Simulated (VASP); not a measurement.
# TiGe: structure and properties in VASP, part 3 of 4

Wanted: the relaxed cell of TiGe and its properties. The cell is invented: it takes the structure of COD entry 1539492, ZrC (space group 225 there), with all of its atoms replaced by other elements, volume scaled by an estimate. It may not be a known or stable phase.

VASP 6.6.1; RPBE with D4; plane waves and PAW (Ge_d, Ti_sv); invented cell.

So far. Step 3 (Relaxing cell and atoms (RPBE + D4)): It ends with forces that vanish by symmetry and a pressure of -0.01 GPa. Step 4 (Single point with fields (RPBE + D4)): In this run the pressure is 0.04 GPa, small enough to go on.

## (5) Bands along the symmetry lines (RPBE + D4)

The mesh alone shows little of the dispersion and can miss band extrema, so KPOINTS_OPT adds a path through the symmetry points after the self-consistent cycle.

INCAR reads:

```
SYSTEM = TiGe
PREC = Accurate
ENCUT = 410
EDIFF = 1E-06
NELM = 100
ISMEAR = 0
SIGMA = 0.05
LREAL = .FALSE.
ALGO = Normal
GGA = RP
IVDW = 13
NBANDS = 25
LORBIT = 11
LWAVE = .FALSE.
LCHARG = .FALSE.
```

POSCAR reads:

```
TiGe
1.0
    0.0000000000      2.5739375758      2.5739375758
    2.5739375758      0.0000000000      2.5739375758
    2.5739375758      2.5739375758      0.0000000000
Ge Ti
1 1
Direct
    0.5000000000      0.5000000000      0.5000000000
    0.0000000000      0.0000000000      0.0000000000
```

KPOINTS reads:

```
Automatic mesh
0
Gamma
8 8 8
0 0 0
```

KPOINTS_OPT reads:

```
Line mode
16
Line-mode
Reciprocal
  0.00000000   0.00000000   0.00000000 GAMMA
  0.50000000   0.00000000   0.50000000 X

  0.50000000   0.00000000   0.50000000 X
  0.50000000   0.25000000   0.75000000 W

  0.50000000   0.25000000   0.75000000 W
  0.37500000   0.37500000   0.75000000 K

  0.37500000   0.37500000   0.75000000 K
  0.00000000   0.00000000   0.00000000 GAMMA

  0.00000000   0.00000000   0.00000000 GAMMA
  0.50000000   0.50000000   0.50000000 L

  0.50000000   0.50000000   0.50000000 L
  0.62500000   0.25000000   0.62500000 U

  0.62500000   0.25000000   0.62500000 U
  0.50000000   0.25000000   0.75000000 W

  0.50000000   0.25000000   0.75000000 W
  0.50000000   0.50000000   0.50000000 L

  0.50000000   0.50000000   0.50000000 L
  0.37500000   0.37500000   0.75000000 K

  0.62500000   0.25000000   0.62500000 U
  0.50000000   0.00000000   0.50000000 X
```

The projector-augmented-wave data sets are Ge_d and Ti_sv (PBE family, release 64).

Started as:

```console
> mpirun -np 1 vasp_std
```

What it wrote:

```text
[... set-up lines as in an earlier step ...]
 entering main loop
       N       E                     dE             d eps       ncg     rms          rms(c)
DAV:   1     0.196275575669E+03    0.19628E+03   -0.10621E+04  1785   0.212E+03
DAV:   2     0.670693549669E+01   -0.18957E+03   -0.18096E+03  1466   0.447E+02
DAV:   3    -0.140530245965E+02   -0.20760E+02   -0.20503E+02  1695   0.107E+02
DAV:   4    -0.147001747190E+02   -0.64715E+00   -0.64594E+00  1713   0.197E+01
DAV:   5    -0.147126196107E+02   -0.12445E-01   -0.12442E-01  1802   0.264E+00    0.113E+01
DAV:   6    -0.126693065448E+02    0.20433E+01   -0.64546E+00  1669   0.255E+01    0.392E+00
DAV:   7    -0.124599793734E+02    0.20933E+00   -0.12256E+00  1668   0.108E+01    0.225E+00
DAV:   8    -0.124860986169E+02   -0.26119E-01   -0.21678E-01  1910   0.445E+00    0.145E+00
DAV:   9    -0.124519591674E+02    0.34139E-01   -0.10790E-01  1539   0.293E+00    0.243E-01
DAV:  10    -0.124520221021E+02   -0.62935E-04   -0.37468E-03  1792   0.707E-01    0.677E-02
DAV:  11    -0.124519799895E+02    0.42113E-04   -0.24162E-04  1882   0.167E-01    0.280E-02
DAV:  12    -0.124519805343E+02   -0.54486E-06   -0.14772E-05  1594   0.348E-02    0.111E-02
DAV:  13    -0.124519789527E+02    0.15817E-05   -0.10742E-06  1407   0.102E-02    0.485E-03
DAV:  14    -0.124519790535E+02   -0.10085E-06   -0.74643E-07  1098   0.758E-03
   1 F= -.13630304E+02 E0= -.13629752E+02  d E =-.110479E-02
 Start KPOINTS_OPT (optional k-point list driver)
k-point batch [1-29\160]
       N       E                     dE             ncg
DAV:   1    -0.514731423100E+04   -0.24567E+05     1767
DAV:   2    -0.102435609616E+05   -0.50962E+04     1466
DAV:   3    -0.107849456883E+05   -0.54138E+03     1749
DAV:   5    -0.108003327759E+05   -0.32342E+00     1813
DAV:   6    -0.108003410131E+05   -0.82372E-02     1621
DAV:   7    -0.108003413800E+05   -0.36686E-03     1833
DAV:   8    -0.108003413979E+05   -0.17915E-04     1363
DAV:   9    -0.108003413989E+05   -0.98546E-06     1043
[...]
k-point batch [146-160\160]
       N       E                     dE             ncg
DAV:   1     0.990871622914E+04   -0.16551E+05      896
DAV:   2     0.703736033728E+04   -0.28714E+04      750
DAV:   3     0.672841580372E+04   -0.30894E+03      921
DAV:   4     0.671913766432E+04   -0.92781E+01      833
DAV:   5     0.671892784174E+04   -0.20982E+00      900
DAV:   6     0.671892147500E+04   -0.63667E-02      826
DAV:   7     0.671892117763E+04   -0.29737E-03      915
DAV:   8     0.671892116359E+04   -0.14044E-04      747
DAV:   9     0.671892116273E+04   -0.85158E-06      571
```

The job ended after 97 s (1 MPI rank of AMD EPYC 7R43, shared host; peak memory 0.12 GiB).

OUTCAR, selected parts (step 5):

```text
   k-points           NKPTS =     29   k-points in BZ     NKDIM =     29   number of bands    NBANDS=     25

   NELECT =      26.0000    total number of electrons

 E-fermi :   7.9909

 k-point     1 :       0.0000    0.0000    0.0000
  band No.  band energies     occupation
    ...
      6     -15.9481      2.00000
      7     -15.9064      2.00000
      8     -15.9064      2.00000
      9     -15.9064      2.00000
     10      -2.9057      2.00000
     11       8.1256      0.00014
     12       8.1256      0.00014
     13       8.1256      0.00014
     14       8.5568      0.00000
     15       8.5568      0.00000
    ...

  DFT-D4 for vdW energy calculation

  Edisp (eV):   -1.17832

  Total      -0.00962    -0.00962    -0.00962    -0.00000    -0.00000     0.00000
  in kB      -0.45202    -0.45202    -0.45202    -0.00000    -0.00000     0.00000
  external pressure =       -0.45 kB  Pullay stress =        0.00 kB

 POSITION                                       TOTAL-FORCE (eV/Angst)
 -----------------------------------------------------------------------------------
      2.57394      2.57394      2.57394         0.000000      0.000000     -0.000000
      0.00000      0.00000      0.00000        -0.000000     -0.000000      0.000000
 -----------------------------------------------------------------------------------
    total drift:                                0.000000     -0.000000      0.000000

  FREE ENERGIE OF THE ION-ELECTRON SYSTEM (eV)
  ---------------------------------------------------
  free  energy   TOTEN  =       -13.6303039293 eV

  energy  without entropy=      -13.6291991428  energy(sigma->0) =      -13.62975154

[... 9 parts as in an earlier step ...]

[... 7 further parts left out ...]
```

Spin-orbit coupling is off here; it would split degenerate levels.

Numbers from this step:

| Property | Result |
| --- | --- |
| SCF cycles | 14 |
| bands | 25 |
| Fermi energy | 7.991 eV |
| pressure | -0.04520 GPa |

The electronic bands at the labelled points (eV, zero at the Fermi level; # counts the bands kept):

```csv
point,#1,#2,#3,#4,#5,#6,#7,#8
Γ,-10.90,0.13,0.13,0.13,0.57,0.57,3.33,3.33
0.53 of the way,-9.50,-2.63,-0.77,-0.16,-0.16,0.89,3.15,3.15
X,-8.17,-3.65,-1.36,0.28,0.28,1.17,1.88,1.88
0.53 of the way,-7.97,-3.46,-2.15,-1.31,1.11,1.88,1.91,2.04
W,-7.79,-2.96,-2.96,-2.09,1.77,1.77,1.88,2.29
0.47 of the way,-7.84,-3.22,-2.96,-1.62,1.26,1.70,2.10,2.62
K,-7.88,-3.32,-3.07,-1.08,0.76,1.65,2.21,2.84
0.47 of the way,-9.27,-2.73,-1.77,-1.37,0.76,1.36,2.75,3.33
Γ,-10.90,0.13,0.13,0.13,0.57,0.57,3.33,3.33
0.47 of the way,-10.01,-1.86,-0.86,-0.86,0.72,0.72,2.20,5.22
L,-8.03,-5.12,-1.80,-1.80,1.50,1.50,2.24,5.59
0.53 of the way,-7.94,-4.47,-2.36,-1.56,1.34,1.51,2.08,4.11
U,-7.88,-3.32,-3.07,-1.08,0.76,1.65,2.21,2.84
0.53 of the way,-7.84,-3.22,-2.96,-1.62,1.26,1.70,2.10,2.62
W,-7.79,-2.96,-2.96,-2.09,1.77,1.77,1.88,2.29
0.47 of the way,-7.91,-4.27,-2.45,-1.60,1.41,1.47,2.03,4.05
L,-8.03,-5.12,-1.80,-1.80,1.50,1.50,2.24,5.59
0.47 of the way,-7.95,-4.62,-2.24,-1.61,1.38,1.50,2.09,4.41
K,-7.88,-3.32,-3.07,-1.08,0.76,1.65,2.21,2.84
jump to U,-7.88,-3.32,-3.07,-1.08,0.76,1.65,2.21,2.84
0.47 of the way,-8.06,-3.55,-1.99,-0.44,0.35,1.82,1.98,2.15
X,-8.17,-3.65,-1.36,0.28,0.28,1.17,1.88,1.88
```

Of the projections kept (Ge, Ti), the largest for each band there; the rest of the weight can lie on other orbitals:

```csv
point,#1,#2,#3,#4,#5,#6,#7,#8
Γ,Ge 0.84,Ti 0.95,Ti 0.95,Ti 0.95,Ti 0.93,Ti 0.93,Ge 0.92,Ge 0.92
X,Ge 0.82,Ge 0.73,Ti 0.90,Ge 0.81,Ge 0.81,Ti 0.95,Ti 1.00,Ti 1.00
W,Ge 0.84,Ge 0.56,Ge 0.56,Ti 0.53,Ti 0.87,Ti 0.87,Ti 1.00,Ti 0.88
K,Ge 0.84,Ge 0.64,Ge 0.50,Ti 0.61,Ti 0.82,Ti 1.00,Ti 0.96,Ti 0.89
Γ,Ge 0.84,Ti 0.95,Ti 0.95,Ti 0.95,Ti 0.93,Ti 0.93,Ge 0.92,Ge 0.92
L,Ge 0.91,Ge 0.55,Ti 0.67,Ti 0.67,Ti 0.99,Ti 0.99,Ti 0.95,Ge 0.83
```

The electronic bands as a text plot (rows in eV, shown from -8.0 to 5.8 only):

```
    5.6 |       *              *      *  ** *         ****
    5.0 |                            *     *          *   **
    4.4 |   ***           *     *   *       **       *      *
    3.8 | **   *         *         *         **     *      * *
    3.2 |*****  ****   **   ********           *** **       *  **
    2.7 |     **    ************    *         ******         **
    2.1 |       **********           ****************************
    1.5 |         * **********          *********************** *
    0.9 |  ******* *    ** *****      **     ****           **
    0.4 |**     ***           ********                        ***
   -0.2 | ******  *             *  **                          *
   -0.8 |  * **    *          **    ***                       *
   -1.4 |      ****    *********     * *    *****   **     ***  *
   -1.9 |   *      ****      **         ****     ***  *****    *
   -2.5 |    *      **     ***        *     **      **     ** *
   -3.1 |     *     *******                   ******         *
   -3.7 |      *****     ****          *      *    **       * ***
   -4.3 |                               *    *       *     *
   -4.8 |                                ****         *****
   -5.4 |
   -6.0 |
   -6.6 |
   -7.1 |
   -7.7 |           *******                 ***********   *****
         Γ       X    W  K        Γ      L     U  W     L   K|U X
```

There is no gap at this level.

## (6) Density of states (RPBE + D4)

Here the states are counted by energy and projected on the atoms. The mesh is finer than in the run before.

Changes to INCAR since step 5:

```diff
@@ -5,3 +5,3 @@
 NELM = 100
-ISMEAR = 0
+ISMEAR = -5
 SIGMA = 0.05
@@ -15 +15,2 @@
 LCHARG = .FALSE.
+NEDOS = 2001
```

POSCAR is that of step 5.

KPOINTS reads:

```
Automatic mesh
0
Gamma
11 11 11
0 0 0
```

Started as:

```console
> mpirun -np 1 vasp_std
```

What it wrote:

```text
[... set-up lines as in an earlier step ...]
 entering main loop
       N       E                     dE             d eps       ncg     rms          rms(c)
DAV:   1     0.194771384137E+03    0.19477E+03   -0.10601E+04  3399   0.212E+03
DAV:   2     0.640812147579E+01   -0.18836E+03   -0.17959E+03  2816   0.437E+02
DAV:   3    -0.140553196183E+02   -0.20463E+02   -0.20223E+02  3145   0.106E+02
DAV:   4    -0.147013603791E+02   -0.64604E+00   -0.64476E+00  3429   0.194E+01
DAV:   5    -0.147152177148E+02   -0.13857E-01   -0.13854E-01  3295   0.267E+00    0.113E+01
DAV:   6    -0.126680741708E+02    0.20471E+01   -0.66728E+00  3176   0.255E+01    0.391E+00
DAV:   7    -0.124624243575E+02    0.20565E+00   -0.12305E+00  3244   0.108E+01    0.225E+00
DAV:   8    -0.124869056018E+02   -0.24481E-01   -0.22909E-01  3832   0.450E+00    0.145E+00
DAV:   9    -0.124533586811E+02    0.33547E-01   -0.10877E-01  2982   0.289E+00    0.232E-01
DAV:  10    -0.124534450722E+02   -0.86391E-04   -0.37097E-03  3466   0.703E-01    0.680E-02
DAV:  11    -0.124534086133E+02    0.36459E-04   -0.22006E-04  3637   0.161E-01    0.299E-02
DAV:  12    -0.124534043629E+02    0.42503E-05   -0.13280E-05  3268   0.305E-02    0.107E-02
DAV:  13    -0.124534033291E+02    0.10338E-05   -0.92973E-07  2560   0.890E-03    0.488E-03
DAV:  14    -0.124534035481E+02   -0.21905E-06   -0.76518E-07  2026   0.737E-03
   1 F= -.13631728E+02 E0= -.13631728E+02  d E =0.000000E+00
 -----------------------------------------------------------------------------
|                                                                             |
|           W    W    AA    RRRRR   N    N  II  N    N   GGGG   !!!           |
|           W    W   A  A   R    R  NN   N  II  NN   N  G    G  !!!           |
|           W    W  A    A  R    R  N N  N  II  N N  N  G       !!!           |
|           W WW W  AAAAAA  RRRRR   N  N N  II  N  N N  G  GGG   !            |
|           WW  WW  A    A  R   R   N   NN  II  N   NN  G    G                |
|           W    W  A    A  R    R  N    N  II  N    N   GGGG   !!!           |
|                                                                             |
|     Tetrahedron method does not include variations of the Fermi             |
|     occupations, so forces and stress will be inaccurate. We suggest        |
|     using a different smearing scheme ISMEAR = 1 or 2 for metals in         |
|     relaxations.                                                            |
|                                                                             |
 -----------------------------------------------------------------------------
```

Elapsed: 49 s, on 1 MPI rank; peak memory 0.12 GiB.

Parts of OUTCAR (step 6):

```text
   k-points           NKPTS =     56   k-points in BZ     NKDIM =     56   number of bands    NBANDS=     25

   NELECT =      26.0000    total number of electrons

 E-fermi :   8.0214

 k-point     1 :       0.0000    0.0000    0.0000
  band No.  band energies     occupation
    ...
      7     -15.8979      2.00000
      8     -15.8979      2.00000
      9     -15.8979      2.00000
     10      -2.9033      2.00000
     11       8.1171      1.63995
     12       8.1171     -0.58051
     13       8.1171      0.00000
     14       8.5463      0.00000
     15       8.5463      0.00000
     16      11.3236      0.00000
    ...

  DFT-D4 for vdW energy calculation

  Edisp (eV):   -1.17832

  Total       0.00889     0.00889     0.00889    -0.00000     0.00000    -0.00000
  in kB       0.41784     0.41784     0.41784    -0.00000     0.00000    -0.00000
  external pressure =        0.42 kB  Pullay stress =        0.00 kB

  FREE ENERGIE OF THE ION-ELECTRON SYSTEM (eV)
  ---------------------------------------------------
  free  energy   TOTEN  =       -13.6317284239 eV

  energy  without entropy=      -13.6317284239  energy(sigma->0) =      -13.63172842

[... 7 parts as in an earlier step ...]

[... 10 further parts left out ...]
```

With tetrahedra the forces and stress of a metal are not exact derivatives of the energy.

This step gave:

```
irreducible k-points   : 56
Fermi energy           : 8.021 eV
pressure               : 0.04178 GPa
DOS at the Fermi level : 0.4302 states/eV/cell
```

The density of states has structure finer than the step of the table below, so its rows give means over 0.5 eV, whole bins alone (the curve runs from -12.0 to 5.77 eV). Peaks (eV: height): total -1.60: 5.61, 1.27: 4.20, 1.49: 7.78, 2.04: 7.15; Ti d -1.60: 2.43, 1.27: 3.33, 1.49: 6.62, 2.04: 5.48; Ge p -3.57: 0.989, -1.60: 1.37, 3.50: 0.355; Ge s -8.07: 1.74, -7.90: 1.99.

States under -12.0 eV and over 5.8 eV are left out. Table of density of states by energy, zero at the Fermi level; means over each step; values in states/eV/cell:

```csv
energy (eV),total,Ti d,Ge p,Ge s
-11.5,0,0,0,0
-11.0,0.0152,0,2.6e-5,0.00700
-10.5,0.152,8.0e-5,0.00103,0.0704
-10.0,0.258,6.8e-4,0.00303,0.122
-9.5,0.368,0.00292,0.00544,0.179
-9.0,0.524,0.00899,0.00775,0.268
-8.5,0.903,0.0322,0.00913,0.496
-8.0,1.77,0.111,0.00556,1.05
-7.5,0,0,0,0
-7.0,0,0,0,0
-6.5,0,0,0,0
-6.0,0,0,0,0
-5.5,0,0,0,0
-5.0,0.102,0.0102,0.0251,0.00155
-4.5,0.392,0.0431,0.0959,0.00836
-4.0,0.863,0.113,0.214,0.0227
-3.5,1.60,0.203,0.414,0.0409
-3.0,0.790,0.155,0.191,0.0230
-2.5,1.36,0.342,0.308,0.0154
-2.0,1.57,0.557,0.332,0.0100
-1.5,3.06,1.32,0.705,0.00642
-1.0,1.35,0.605,0.286,0.00410
-0.5,0.767,0.360,0.147,0.00167
0.0,0.509,0.274,0.0659,6.4e-4
0.5,1.44,0.914,0.112,0.00384
1.0,2.48,1.86,0.0866,0.00735
1.5,3.82,3.18,0.0647,0.0107
2.0,2.56,1.92,0.127,0.0181
2.5,1.97,1.19,0.206,0.0540
3.0,1.53,0.872,0.198,0.0461
3.5,1.50,0.763,0.268,0.0371
4.0,1.12,0.544,0.191,0.0367
4.5,0.975,0.447,0.160,0.0472
5.0,0.860,0.359,0.149,0.0461
5.5,0.726,0.270,0.136,0.0391
```

The finer mesh and the other smearing move the Fermi level by +0.03 eV from the 8×8×8 run, a small shift, which tests the Fermi level alone. Of the states within 0.3 eV of the Fermi level, the largest shares in the PAW spheres are Ti d 54 % and Ge p 13 %. The rest lies in smaller channels or between the spheres.

## (7) Volume scan with RPBE + D4

An equation of state needs energies on both sides of the minimum, all on one mesh and cutoff.

INCAR reads:

```
SYSTEM = TiGe
PREC = Accurate
ENCUT = 410
EDIFF = 1E-06
NELM = 100
ISMEAR = 0
SIGMA = 0.05
LREAL = .FALSE.
ALGO = Normal
GGA = RP
IVDW = 13
NBANDS = 19
LORBIT = 11
LWAVE = .FALSE.
LCHARG = .FALSE.
ISIF = 2
```

POSCAR reads:

```
TiGe
1.0
    0.0000000000      2.5213934940      2.5213934940
    2.5213934940      0.0000000000      2.5213934940
    2.5213934940      2.5213934940      0.0000000000
Ge Ti
1 1
Direct
    0.5000000000      0.5000000000      0.5000000000
    0.0000000000      0.0000000000      0.0000000000
```

KPOINTS reads:

```
Automatic mesh
0
Gamma
8 8 8
0 0 0
```

Started as:

```console
> mpirun -np 1 vasp_std
```

What it wrote:

```text
[... set-up lines as in an earlier step ...]
 entering main loop
       N       E                     dE             d eps       ncg     rms          rms(c)
DAV:   1     0.186152115455E+03    0.18615E+03   -0.11973E+04  1187   0.280E+03
DAV:   2     0.537121103340E+01   -0.18078E+03   -0.17719E+03  1102   0.494E+02
DAV:   3    -0.135197803353E+02   -0.18891E+02   -0.18578E+02  1234   0.132E+02
DAV:   4    -0.143812741851E+02   -0.86149E+00   -0.85753E+00  1570   0.266E+01
DAV:   5    -0.143971311653E+02   -0.15857E-01   -0.15856E-01  1341   0.300E+00    0.119E+01
DAV:   6    -0.124490664881E+02    0.19481E+01   -0.10380E+01  1231   0.335E+01    0.351E+00
DAV:   7    -0.123214236383E+02    0.12764E+00   -0.15129E+00  1241   0.138E+01    0.255E+00
DAV:   8    -0.123344324393E+02   -0.13009E-01   -0.19920E-01  1353   0.527E+00    0.996E-01
DAV:   9    -0.123207441112E+02    0.13688E-01   -0.56496E-02  1226   0.278E+00    0.208E-01
DAV:  10    -0.123212829734E+02   -0.53886E-03   -0.27123E-03  1447   0.700E-01    0.533E-02
DAV:  11    -0.123212612282E+02    0.21745E-04   -0.18290E-04  1445   0.202E-01    0.471E-02
DAV:  12    -0.123212525657E+02    0.86625E-05   -0.22389E-05  1248   0.419E-02    0.123E-02
DAV:  13    -0.123212515606E+02    0.10051E-05   -0.36842E-06  1013   0.155E-02    0.197E-03
DAV:  14    -0.123212518900E+02   -0.32942E-06   -0.26843E-07   635   0.559E-03
   1 F= -.13573787E+02 E0= -.13573538E+02  d E =-.498700E-03
```

Elapsed: 28 s, on 1 MPI rank; peak memory 0.11 GiB.

From OUTCAR (step 7):

```text
   ENCUT  =  410.0 eV  30.13 Ry    5.49 a.u.   5.89  5.89  5.89*2*pi/ulx,y,z

   NELECT =      26.0000    total number of electrons

 E-fermi :   8.6793

 k-point     1 :       0.0000    0.0000    0.0000
  band No.  band energies     occupation
    ...
      6     -15.3107      2.00000
      7     -15.2634      2.00000
      8     -15.2634      2.00000
      9     -15.2634      2.00000
     10      -2.5568      2.00000
     11       8.7863      0.00247
     12       8.7863      0.00247
     13       8.7863      0.00247
     14       9.2977      0.00000
     15       9.2977      0.00000
    ...

  DFT-D4 for vdW energy calculation

  Edisp (eV):   -1.25254

  Total       1.61692     1.61692     1.61692     0.00000    -0.00000     0.00000
  in kB      80.80655    80.80655    80.80655     0.00000    -0.00000     0.00000
  external pressure =       80.81 kB  Pullay stress =        0.00 kB

 POSITION                                       TOTAL-FORCE (eV/Angst)
 -----------------------------------------------------------------------------------
      2.52139      2.52139      2.52139         0.000000      0.000000     -0.000000
      0.00000      0.00000      0.00000         0.000000      0.000000      0.000000
 -----------------------------------------------------------------------------------
    total drift:                                0.000000     -0.000000      0.000000

  FREE ENERGIE OF THE ION-ELECTRON SYSTEM (eV)
  ---------------------------------------------------
  free  energy   TOTEN  =       -13.5737871047 eV

  energy  without entropy=      -13.5732884043  energy(sigma->0) =      -13.57353775

[... 4 parts as in an earlier step ...]

[... 12 further parts left out ...]
```

The scan keeps the cell's shape and the fractional positions fixed.

Numbers from this step:

```
bands                   : 19
irreducible k-points    : 29
free energy (TOTEN)     : -13.57 eV
energy at zero smearing : -13.57 eV
Fermi energy            : 8.679 eV
pressure                : 8.081 GPa
```

The pressure here is 8.08 GPa.

(Continued in part 4 of 4.)

[Lines on the potential files, build, host, timing and source positions are cut from VASP's logs without a mark.]

[Logs are printed without paths, hosts, clocks, repeated set-up lines and the standing remarks that a program may print on its own settings, such as how far it seeks lower states.]

[Hosts, paths, dates, database ids (printed as entryN), source tags and the programs' standing remarks are cut or masked in the printed files.]

[A measured line is paired with the nearest computed mode of its activity, which favours agreement.]

[In band tables of VASP the shares of atoms and orbitals are scaled to a sum of 1 inside the atoms' spheres.]
